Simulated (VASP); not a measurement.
# TlS (Pm-3m) in VASP: settings compared, part 2 of 2

VASP 6.6.1. Earlier steps stand in the parts before.

## 3. Relaxation of cell and atoms, BLYP+D3(BJ)

INCAR reads:

```
SYSTEM = TlS
  PREC = Accurate
  ENCUT = 500
  EDIFF = 1E-7
  ISMEAR = 0
  SIGMA = 0.1
  LREAL = .FALSE.
  LASPH = .TRUE.
  NELM = 120
  ALGO = Normal
  ISIF = 3
  LWAVE = .FALSE.
  LCHARG = .FALSE.
  GGA = B5
  ALDAX = 1.0
  AGGAX = 1.0
  AGGAC = 1.0
  ALDAC = 0.0
  IVDW = 12
  VDW_S6 = 1.0
  VDW_S8 = 2.6996
  VDW_A1 = 0.4298
  VDW_A2 = 4.2359
  IBRION = 2
  NSW = 100
  EDIFFG = -0.01
  GGA_COMPAT = .FALSE.
  NELMIN = 4
```

KPOINTS reads:

```
Automatic mesh
0
G
  9 9 9
  0 0 0
```

POSCAR reads:

```
TlS
1.0
    3.5956350000      0.0000000000      0.0000000000
    0.0000000000      3.5956350000      0.0000000000
    0.0000000000      0.0000000000      3.5956350000
Tl S
1 1
Direct
    0.5000000000      0.5000000000      0.5000000000
    0.0000000000      0.0000000000      0.0000000000
```

Potentials or basis: VASP PAW PBE potentials, release 64 (Tl_d, S).

Launch:

```console
cat potpaw_PBE.64/Tl_d/POTCAR potpaw_PBE.64/S/POTCAR > POTCAR
mpirun -np 1 vasp_std > vasp.out
```

OUTCAR:

```text
SYSTEM = TlS
   PREC = Accurate
   ENCUT = 500
   EDIFF = 1E-7
   ISMEAR = 0
   LREAL = .FALSE.
   LASPH = .TRUE.
   NELM = 120
   ISIF = 3
   GGA = B5
   IVDW = 12
   IBRION = 2
   NSW = 100
   EDIFFG = -0.01
   NELMIN = 4
 IVDW          = 12

 ion  position               nearest neighbor table
   1  0.500  0.500  0.500-   2 3.11   2 3.11   2 3.11   2 3.11   2 3.11   2 3.11   2 3.11   2 3.11

   2  0.000  0.000  0.000-   1 3.11   1 3.11   1 3.11   1 3.11   1 3.11   1 3.11   1 3.11   1 3.11

  LATTYP: Found a simple cubic cell.
 ALAT       =     3.5956350000

  Lattice vectors:

 A1 = (   3.5956350000,   0.0000000000,   0.0000000000)
 A2 = (   0.0000000000,   3.5956350000,   0.0000000000)
 A3 = (   0.0000000000,   0.0000000000,   3.5956350000)

Analysis of symmetry for initial positions (statically):
=====================================================================
 Subroutine PRICEL returns:
 Original cell was already a primitive cell.

 Routine SETGRP: Setting up the symmetry group for a
 simple cubic supercell.

 Subroutine GETGRP returns: Found 48 space group operations
 (whereof 48 operations were pure point group operations)
 out of a pool of 48 trial point group operations.

The static configuration has the point symmetry O_h .

Analysis of symmetry for dynamics (positions and initial velocities):
=====================================================================
 Subroutine PRICEL returns:
 Original cell was already a primitive cell.

 Routine SETGRP: Setting up the symmetry group for a
 simple cubic supercell.

 Subroutine GETGRP returns: Found 48 space group operations
 (whereof 48 operations were pure point group operations)
 out of a pool of 48 trial point group operations.

The dynamic configuration has the point symmetry O_h .

 Subroutine INISYM returns: Found 48 space group operations
 (whereof 48 operations are pure point group operations),
 and found     1 'primitive' translations

----------------------------------------------------------------------------------------

                                     Primitive cell

  volume of cell :      46.4865

  direct lattice vectors                    reciprocal lattice vectors
     3.595635000  0.000000000  0.000000000     0.278114992  0.000000000  0.000000000
     0.000000000  3.595635000  0.000000000     0.000000000  0.278114992  0.000000000
     0.000000000  0.000000000  3.595635000     0.000000000  0.000000000  0.278114992

  length of vectors
     3.595635000  3.595635000  3.595635000     0.278114992  0.278114992  0.278114992

  position of ions in fractional coordinates (direct lattice)
     0.500000000  0.500000000  0.500000000
     0.000000000  0.000000000  0.000000000

  ion indices of the primitive-cell ions
   primitive index   ion index
                 1           1
                 2           2

[... 114 lines left out ...]

 Free energy of the ion-electron system (eV)
  ---------------------------------------------------
  ext. energy  EPLUGINS =         0.00000000
  ---------------------------------------------------
  free energy    TOTEN  =        -5.13417335 eV

  energy without entropy =       -5.12286567  energy(sigma->0) =       -5.12851951

------------------------ aborting loop because EDIFF is reached ----------------------------------------

 Edisp (eV)   -1.59116

 E8    (eV) :    -1.1932

  FORCE on cell =-STRESS in cart. coord.  units (eV):
  Direction    XX          YY          ZZ          XY          YZ          ZX
  --------------------------------------------------------------------------------------
  -------------------------------------------------------------------------------------
  Total       0.10239     0.10239     0.10239     0.00000    -0.00000     0.00000
  in kB       3.52890     3.52890     3.52890     0.00000    -0.00000     0.00000
  external pressure =        3.53 kB  Pullay stress =        0.00 kB

 VOLUME and BASIS-vectors are now :
 -----------------------------------------------------------------------------
  energy-cutoff  :      500.00
  volume of cell :       46.49
      direct lattice vectors                 reciprocal lattice vectors
     3.595635000  0.000000000  0.000000000     0.278114992  0.000000000  0.000000000
     0.000000000  3.595635000  0.000000000     0.000000000  0.278114992  0.000000000
     0.000000000  0.000000000  3.595635000     0.000000000  0.000000000  0.278114992

 POSITION                                       TOTAL-FORCE (eV/Angst)
 -----------------------------------------------------------------------------------
      1.79782      1.79782      1.79782         0.000000      0.000000      0.000000
      0.00000      0.00000      0.00000         0.000000      0.000000      0.000000
 -----------------------------------------------------------------------------------
    total drift:                                0.000000      0.000000      0.000000

  FREE ENERGIE OF THE ION-ELECTRON SYSTEM (eV)
  ---------------------------------------------------
  free  energy   TOTEN  =        -6.7253376450 eV

  energy  without entropy=       -6.7140299684  energy(sigma->0) =       -6.71968381

--------------------------------------- Ionic step        2  -------------------------------------------

 number of electron      18.9999994 magnetization

 Free energy of the ion-electron system (eV)
  ---------------------------------------------------
  ext. energy  EPLUGINS =         0.00000000
  ---------------------------------------------------
  free energy    TOTEN  =        -5.14572011 eV

  energy without entropy =       -5.13461878  energy(sigma->0) =       -5.14016944

 E-fermi :   5.5587     XC(G=0):  -9.6521

 val. band max:        5.5530446059   @ k =   0.4444   0.2222   0.0000
 cond. band min:       5.5777534739   @ k =   0.4444   0.3333   0.0000
 fundamental gap:      0.0247088680
 Fermi energy:         5.5586567394

 k-point     1 :       0.0000    0.0000    0.0000
  band No.  band energies     occupation
      1      -6.9671      2.00000
      2      -5.0067      2.00000
      3      -5.0067      2.00000
      4      -4.6085      2.00000
      5      -4.6085      2.00000
      6      -4.6085      2.00000
      7       1.4789      2.00000
      8       4.5854      2.00000
      9       4.5854      2.00000
     10       4.5854      2.00000
     11      12.7779      0.00000
     12      12.7779      0.00000
     13      14.6972      0.00000
[... 354 lines left out ...]
  band No.  band energies     occupation
      1      -6.1188      2.00000
      2      -4.8305      2.00000
      3      -4.7615      2.00000
      4      -4.7145      2.00000
      5      -4.5596      2.00000
      6      -4.2242      2.00000
      7       0.3847      2.00000
      8       2.7216      2.00000
      9       4.2128      2.00000
     10       5.2709      1.99995
     11      10.3534      0.00000
     12      10.9104      0.00000
     13      13.3520      0.00000

 [... further k-points ...]

------------------------ aborting loop because EDIFF is reached ----------------------------------------

 Edisp (eV)   -1.58001

 E8    (eV) :    -1.1851

  FORCE on cell =-STRESS in cart. coord.  units (eV):
  Direction    XX          YY          ZZ          XY          YZ          ZX
  --------------------------------------------------------------------------------------
  -------------------------------------------------------------------------------------
  Total       0.00555     0.00555     0.00555     0.00000     0.00000    -0.00000
  in kB       0.18978     0.18978     0.18978     0.00000     0.00000    -0.00000
  external pressure =        0.19 kB  Pullay stress =        0.00 kB

 VOLUME and BASIS-vectors are now :
 -----------------------------------------------------------------------------
  energy-cutoff  :      500.00
  volume of cell :       46.83
      direct lattice vectors                 reciprocal lattice vectors
     3.604515391  0.000000000  0.000000000     0.277429804 -0.000000000  0.000000000
     0.000000000  3.604515391 -0.000000000    -0.000000000  0.277429804  0.000000000
    -0.000000000 -0.000000000  3.604515391    -0.000000000  0.000000000  0.277429804

 POSITION                                       TOTAL-FORCE (eV/Angst)
 -----------------------------------------------------------------------------------
      1.80226      1.80226      1.80226         0.000000     -0.000000      0.000000
      0.00000      0.00000      0.00000        -0.000000      0.000000     -0.000000
 -----------------------------------------------------------------------------------
    total drift:                                0.000000      0.000000      0.000000

  FREE ENERGIE OF THE ION-ELECTRON SYSTEM (eV)
  ---------------------------------------------------
  free  energy   TOTEN  =        -6.7257341997 eV

  energy  without entropy=       -6.7146328645  energy(sigma->0) =       -6.72018353

 reached required accuracy - stopping structural energy minimisation
```

OSZICAR:

```text
N       E                     dE             d eps       ncg     rms          rms(c)
DAV:   1     0.841045423627E+02    0.84105E+02   -0.93186E+03   910   0.125E+03
DAV:   2    -0.297500150654E+01   -0.87080E+02   -0.85113E+02  1145   0.250E+02
DAV:   3    -0.559721267203E+01   -0.26222E+01   -0.25947E+01  1020   0.382E+01
[... 15 lines left out ...]
DAV:   3    -0.514575361699E+01    0.12171E-02   -0.45709E-03   945   0.678E-01    0.147E-01
DAV:   4    -0.514572456970E+01    0.29047E-04   -0.10387E-04   950   0.993E-02    0.137E-02
DAV:   5    -0.514571992744E+01    0.46423E-05   -0.27560E-05  1025   0.559E-02    0.847E-03
DAV:   6    -0.514572006444E+01   -0.13700E-06   -0.12337E-06   965   0.123E-02    0.195E-03
DAV:   7    -0.514572011106E+01   -0.46622E-07   -0.25425E-07   651   0.506E-03
   2 F= -.67257342E+01 E0= -.67201835E+01  d E =-.396555E-03
```

Wall time 45 s (1 thread of Intel Xeon 8481C, shared host); peak memory 0.18 GiB.

What came out:

```
Free energy                           : -6.7257 eV
Relaxed volume                        : 23.42 Å³/atom
Relaxed cell                          : a = 3.605 Å, b = 3.605 Å, c = 3.605 Å, α = 90.00°, β = 90.00°, γ = 90.00°
Space group after relaxing (to 0.1 Å) : Pm-3m (No. 221)
Energy gained by relaxing             : 0.2 meV/atom
Ionic steps                           : 2
Pressure after relaxing               : 0.0 GPa
Band gap on the k mesh                : zero (an odd number of electrons rules out a gap without spin polarisation)
Dispersion energy per atom            : -0.790 eV
```

Step by step:
```csv
step,energy change (eV),largest force (eV/Å),pressure (GPa),volume (Å³)
1,0.0000,0.0000,0.35,46.49
2,-0.0004,0.0000,0.02,46.83
```

Final structure:
```yaml
crystal:
  lattice:
    - [3.60452, 0.00000, 0.00000]
    - [0.00000, 3.60452, 0.00000]
    - [0.00000, 0.00000, 3.60452]
  atoms:
    - { symbol: Tl, position: [0.50000, 0.50000, 0.50000] }
    - { symbol: S, position: [0.00000, 0.00000, 0.00000] }
```

Levels at points of the mesh, in eV from the Fermi level:
| k point | band 7 | band 8 | band 9 | band 10 | band 11 | band 12 | band 13 |
| --- | --- | --- | --- | --- | --- | --- | --- |
| (0.00, 0.00, 0.00) | -4.08 | -0.97 | -0.97 | -0.97 | 7.22 | 7.22 | 9.14 |

Caveat: the PAW data sets were made with another functional, which shifts forces and pressure a little; spin-orbit coupling is left out, which moves the levels of the heavy elements; an odd number of electrons without spin polarisation forces a metal; a magnetic or distorted state may lie lower.

The gap in the log of VASP goes by the Fermi energy; the results here count the filled bands.